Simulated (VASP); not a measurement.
# Al2Zn (P-3m1) in VASP: notebook

Runs on Al2Zn. Level: PBEsol. Tasks: single point.

All numbers are computed with VASP 6.6.1; they aren't measurements. Logs are shortened: lines on timing, memory, paths and dates and some standing lists are left out, and cuts for length are marked.

### Step 1. The cell of the first run

It takes space group P-3m1 (No. 164, trigonal). Conventional cell: a = 3.011 Å, b = 3.011 Å, c = 5.959 Å, α = 90.00°, β = 90.00°, γ = 120.00°. Within 3.3 Å of Al (site symmetry 3m) lie 9 Al at 2.47 to 3.01 Å and 3 Zn at 2.73 Å. Within 3.6 Å of Zn (site symmetry -3m) lie 6 Al at 2.73 Å and 6 Zn at 3.01 Å.

### Step 2. Single point, PBEsol

Input file INCAR:

```
SYSTEM = Al2Zn
PREC = Accurate ; ENCUT = 520
EDIFF = 1E-7 ; ISMEAR = 0
SIGMA = 0.15 ; LREAL = .False.
LASPH = .True. ; NELM = 80
ALGO = Fast ; ISIF = 2
LWAVE = .False. ; LCHARG = .False.
GGA = PS ; NBANDS = 16
```

Input file KPOINTS:

```
Automatic mesh
0
Gamma
  18 18 6
  0 0 0
```

Input file POSCAR:

```
Al2Zn
1.0
    3.0105569201      0.0000000000      0.0000000000
   -1.5052784601      2.6072187724      0.0000000000
    0.0000000000      0.0000000000      5.9590963677
Al Zn
2 1
Direct
    0.3333333333      0.6666666667      0.3531919835
    0.6666666667      0.3333333333      0.6468080165
    0.0000000000      0.0000000000      0.0000000000
```

Potentials or basis: VASP PAW PBE potentials, release 64 (Al, Zn).

Started as:

```
$ cat potpaw_PBE.64/Al/POTCAR potpaw_PBE.64/Zn/POTCAR > POTCAR
$ mpirun -np 1 vasp_std > vasp.out
```

OUTCAR:

```text
SYSTEM = Al2Zn
   PREC = Accurate
   ENCUT = 520
   EDIFF = 1E-7
   ISMEAR = 0
   LREAL = .False.
   LASPH = .True.
   NELM = 80
   ISIF = 2
   GGA = PS

 ion  position               nearest neighbor table
   1  0.333  0.667  0.353-   2 2.47   2 2.47   2 2.47   3 2.73   3 2.73   3 2.73
   2  0.667  0.333  0.647-   1 2.47   1 2.47   1 2.47   3 2.73   3 2.73   3 2.73
   3  0.000  0.000  0.000-   1 2.73   2 2.73   2 2.73   1 2.73   2 2.73   1 2.73

  LATTYP: Found a hexagonal cell.
 ALAT       =     3.0105569201
 C/A-ratio  =     1.9794000000

  Lattice vectors:

 A1 = (   3.0105569201,   0.0000000000,   0.0000000000)
 A2 = (  -1.5052784601,   2.6072187724,   0.0000000000)
 A3 = (   0.0000000000,   0.0000000000,   5.9590963677)

Analysis of symmetry for initial positions (statically):
=====================================================================
 Subroutine PRICEL returns:
 Original cell was already a primitive cell.

 Routine SETGRP: Setting up the symmetry group for a
 hexagonal supercell.

 Subroutine GETGRP returns: Found 12 space group operations
 (whereof 12 operations were pure point group operations)
 out of a pool of 24 trial point group operations.

The static configuration has the point symmetry D_3d.

Analysis of symmetry for dynamics (positions and initial velocities):
=====================================================================
 Subroutine PRICEL returns:
 Original cell was already a primitive cell.

 Routine SETGRP: Setting up the symmetry group for a
 hexagonal supercell.

 Subroutine GETGRP returns: Found 12 space group operations
 (whereof 12 operations were pure point group operations)
 out of a pool of 24 trial point group operations.

The dynamic configuration has the point symmetry D_3d.

 Subroutine INISYM returns: Found 12 space group operations
 (whereof 12 operations are pure point group operations),
 and found     1 'primitive' translations

----------------------------------------------------------------------------------------

                                     Primitive cell

  volume of cell :      46.7740

  direct lattice vectors                    reciprocal lattice vectors
     3.010556920  0.000000000  0.000000000     0.332164455  0.191775238  0.000000000
    -1.505278460  2.607218772  0.000000000     0.000000000  0.383550476  0.000000000
     0.000000000  0.000000000  5.959096368     0.000000000  0.000000000  0.167810678

  length of vectors
     3.010556920  3.010556920  5.959096368     0.383550476  0.383550476  0.167810678

  position of ions in fractional coordinates (direct lattice)
     0.333333333  0.666666667  0.353191983
     0.666666667  0.333333333  0.646808017
     0.000000000  0.000000000  0.000000000

  ion indices of the primitive-cell ions
   primitive index   ion index
                 1           1
                 2           2
                 3           3

----------------------------------------------------------------------------------------

 KPOINTS: Automatic mesh

Automatic generation of k-mesh.
 Grid dimensions read from file:
 generate k-points for:   18   18    6

 Generating k-lattice:

  Cartesian coordinates                     Fractional coordinates (reciprocal lattice)
     0.018453581  0.010654180  0.000000000     0.055555556  0.000000000  0.000000000
     0.000000000  0.021308360  0.000000000     0.000000000  0.055555556  0.000000000
     0.000000000  0.000000000  0.027968446     0.000000000  0.000000000  0.166666667

  Length of vectors
     0.021308360  0.021308360  0.027968446

  Shift w.r.t. Gamma in fractional coordinates (k-lattice)
     0.000000000  0.000000000  0.000000000

 Subroutine IBZKPT returns following result:
 ===========================================

 Found    202 irreducible k-points:

 Following reciprocal coordinates:
            Coordinates               Weight
  0.000000  0.000000  0.000000      1.000000
  0.055556  0.000000  0.000000      6.000000
  0.111111  0.000000  0.000000      6.000000
  0.166667  0.000000  0.000000      6.000000
  0.222222  0.000000  0.000000      6.000000
  0.277778  0.000000  0.000000      6.000000
[... 16 lines left out ...]
  0.333333  0.111111  0.000000     12.000000
  0.388889  0.111111  0.000000     12.000000
 [... further k-points ...]
   k-points           NKPTS =    202   k-points in BZ     NKDIM =    202   number of bands    NBANDS=     16
   number of dos      NEDOS =    301   number of ions     NIONS =      3
   total plane-waves  NPLWV =  27648
   dimension x,y,z NGX =    24 NGY =   24 NGZ =   48
   dimension x,y,z NGXF=    48 NGYF=   48 NGZF=   96
   ions per type =               2   1
   NGX,Y,Z   is equivalent  to a cutoff of  13.25, 13.25, 13.39 a.u.
   NGXF,Y,Z  is equivalent  to a cutoff of  26.51, 26.51, 26.78 a.u.
 SYSTEM =  Al2Zn
   PREC   = accura    normal or accurate (medium, high low for compatibility)
   ISTART =      0    job   : 0-new  1-cont  2-samecut
   ICHARG =      2    charge: 1-file 2-atom 10-const
   ISPIN  =      1    spin polarized calculation?
   LNONCOLLINEAR =      F non collinear calculations
   LSORBIT =      F    spin-orbit coupling
   LASPH  =      T    aspherical Exc in radial PAW
   ENCUT  =  520.0 eV  38.22 Ry    6.18 a.u.   5.60  5.60 11.08*2*pi/ulx,y,z
   NELM   =     80;   NELMIN=  2; NELMDL= -5     # of ELM steps
   EDIFF  = 0.1E-06   stopping-criterion for ELM
   LREAL  =      F    real-space projection
   EDIFFG = 0.1E-05   stopping-criterion for IOM
   NSW    =      0    number of steps for IOM
   IBRION =     -1    ionic relax: 0-MD 1-quasi-New 2-CG
   NFREE  =      0    steps in history (QN), initial steepest desc. (CG)
   ISIF   =      2    stress and relaxation
   ISYM   =      2    0-nonsym 1-usesym 2-fastsym
   POTIM  = 0.5000    time-step for ionic-motion
   TEBEG  =    0.0;   TEEND  =   0.0 temperature during run
   PSTRESS=    0.0 pullay stress
   NELECT =      18.0000    total number of electrons
   NUPDOWN=      -1.0000    fix difference up-down
   EMIN   =  10.00;   EMAX   =-10.00  energy-range for DOS
   EFERMI =   0.00;   METHOD = LEGACY
   ISMEAR =     0;   SIGMA  =   0.15  broadening in eV -4-tet -1-fermi 0-gaus
   EFERMI_NEDOS =   21; number of points for ismear=-14 and -15
   IALGO  =     68    algorithm
   IMIX   =      4    mixing-type and parameters
     AMIX     =   0.40;   BMIX     =  1.00
     AMIX_MAG =   1.60;   BMIX_MAG =  1.00
  volume/ion in A,a.u.               =      15.59       105.22
  Fermi-wavevector in a.u.,A,eV,Ry     =   1.190778  2.250244 19.292408  1.417952
  Thomas-Fermi vector in A             =   2.326855
   LORBIT       =      0    0 simple, 1 ext, 2 COOP (PROOUT), +10 PAW based schemes
   GGA     = PS    functional components
   LHFCALC =     F    Hartree Fock is set to
   AEXX    =    0.0000 exact exchange contribution
   IVDW    =     0    specifies the selected vdW correction
   LEPSILON=     F    determine dielectric tensor
   LRPA    =     F    only Hartree local field effects (RPA)
 non-spin polarized calculation
 RMM-DIIS sequential band-by-band and
 Gauss-broadening in eV      SIGMA  =   0.15
  energy-cutoff  :      520.00
  volume of cell :       46.77
 maximum number of plane-waves:      1283
 NGX is ok and might be reduce to    24
   NGX = 11   NGY = 11   NGZ = 23

 number of electron      18.0000012 magnetization

 Free energy of the ion-electron system (eV)
  ---------------------------------------------------
  ext. energy  EPLUGINS =         0.00000000
  ---------------------------------------------------
  free energy    TOTEN  =        -9.16884833 eV

  energy without entropy =       -9.15332663  energy(sigma->0) =       -9.16108748

 E-fermi :   6.5852     XC(G=0): -10.8084

 val. band max:        6.5792020402   @ k =   0.5000   0.0000   0.1667
 cond. band min:       6.5853345369   @ k =   0.3333   0.0000   0.5000
 fundamental gap:      0.0061324966
 Fermi energy:         6.5851679242

 k-point     1 :       0.0000    0.0000    0.0000
  band No.  band energies     occupation
      1      -4.6947      2.00000
      2      -1.3781      2.00000
      3      -0.9249      2.00000
      4      -0.9249      2.00000
      5      -0.7471      2.00000
      6      -0.7471      2.00000
[... 8 lines left out ...]
     15      18.9441      0.00000
     16      19.3460      0.00000

 k-point     2 :       0.0556    0.0000    0.0000
  band No.  band energies     occupation
      1      -4.6278      2.00000
      2      -1.3482      2.00000
      3      -0.9331      2.00000
      4      -0.9138      2.00000
      5      -0.7973      2.00000
      6      -0.7494      2.00000
[... 8 lines left out ...]
     15      17.9697      0.00000
     16      18.4798      0.00000

 k-point     3 :       0.1111    0.0000    0.0000
  band No.  band energies     occupation
      1      -4.4276      2.00000
      2      -1.2707      2.00000
      3      -0.9605      2.00000
      4      -0.8860      2.00000
      5      -0.8817      2.00000
      6      -0.7555      2.00000
[... 8 lines left out ...]
     15      16.8181      0.00000
     16      16.9790      0.00000

 k-point     4 :       0.1667    0.0000    0.0000
  band No.  band energies     occupation
      1      -4.0959      2.00000
      2      -1.1841      2.00000
      3      -1.0192      2.00000
      4      -0.9332      2.00000
      5      -0.8339      2.00000
      6      -0.7630      2.00000
[... 8 lines left out ...]
     15      15.4197      0.00000
     16      17.0611      0.00000
[... 324 lines left out ...]
 k-point    22 :       0.2778    0.1111    0.0000
  band No.  band energies     occupation
      1      -2.1989      2.00000
      2      -1.2233      2.00000
      3      -1.1042      2.00000
      4      -0.8519      2.00000
      5      -0.8155      2.00000
      6      -0.5626      2.00000
[... 8 lines left out ...]
     15      14.1892      0.00000
     16      14.6543      0.00000

 k-point    23 :       0.3333    0.1111    0.0000
  band No.  band energies     occupation
      1      -1.5491      2.00000
      2      -1.2421      2.00000
      3      -1.1229      2.00000
      4      -0.8590      2.00000
      5      -0.7184      2.00000
      6      -0.4050      2.00000
[... 8 lines left out ...]
     15      14.4304      0.00000
     16      15.3703      0.00000

 k-point    24 :       0.3889    0.1111    0.0000
  band No.  band energies     occupation
      1      -1.3165      2.00000
      2      -1.1857      2.00000
      3      -1.0563      2.00000
      4      -0.8687      2.00000
      5      -0.6303      2.00000
      6       0.1215      2.00000
[... 8 lines left out ...]
     15      14.4902      0.00000
     16      16.1327      0.00000

 [... further k-points ...]

------------------------ aborting loop because EDIFF is reached ----------------------------------------

  FORCE on cell =-STRESS in cart. coord.  units (eV):
  Direction    XX          YY          ZZ          XY          YZ          ZX
  --------------------------------------------------------------------------------------
  -------------------------------------------------------------------------------------
  Total        0.8047354      0.8047354      4.0967452     -0.0000000     -0.0000000      0.0000000
  in kB       27.5650601     27.5650601    140.3281537     -0.0000000     -0.0000000      0.0000000
  external PRESSURE =      65.1527580 kB  Pullay stress =       0.0000000 kB

 VOLUME and BASIS-vectors are now :
 -----------------------------------------------------------------------------
  energy-cutoff  :      520.00
  volume of cell :       46.77
      direct lattice vectors                 reciprocal lattice vectors
     3.010556920  0.000000000  0.000000000     0.332164455  0.191775238  0.000000000
    -1.505278460  2.607218772  0.000000000     0.000000000  0.383550476  0.000000000
     0.000000000  0.000000000  5.959096368     0.000000000  0.000000000  0.167810678

 POSITION                                       TOTAL-FORCE (eV/Angst)
 -----------------------------------------------------------------------------------
     -0.00000      1.73815      2.10471         0.000000      0.000000     -2.736855
      1.50528      0.86907      3.85439        -0.000000     -0.000000      2.736855
      0.00000      0.00000      0.00000         0.000000      0.000000      0.000000
 -----------------------------------------------------------------------------------
    total drift:                               -0.000000      0.000000     -0.000000

  FREE ENERGIE OF THE ION-ELECTRON SYSTEM (eV)
  ---------------------------------------------------
  free  energy   TOTEN  =        -9.1688483279 eV

  energy  without entropy=       -9.1533266334  energy(sigma->0) =       -9.16108748
```

Run time: 92 s. Hardware: 1 thread of AMD EPYC 9R45 (Zen 5), shared host; peak memory 0.25 GiB.

Results:

```
Free energy            : -9.1688 eV
Pressure               : 6.5 GPa
Largest force          : 2.737 eV/Å
Band gap on the k mesh : zero (bands 9 and 10 overlap by 6.64 eV)
```

Forces in eV/Å, atoms in the order of the input:
```
Al   0.000  0.000 -2.737
Al   0.000  0.000  2.737
Zn   0.000  0.000  0.000
```

Stress tensor (GPa, compression positive):
```
 2.76  0.00  0.00
 0.00  2.76  0.00
 0.00  0.00 14.03
```

Caveat: the stress differs along the axes, from 3 to 14 GPa; the PAW data sets were made with another functional, which shifts forces and pressure a little.

(Continued in part 2 of 2.)

The gap in the log of VASP goes by the Fermi energy; the results here count the filled bands.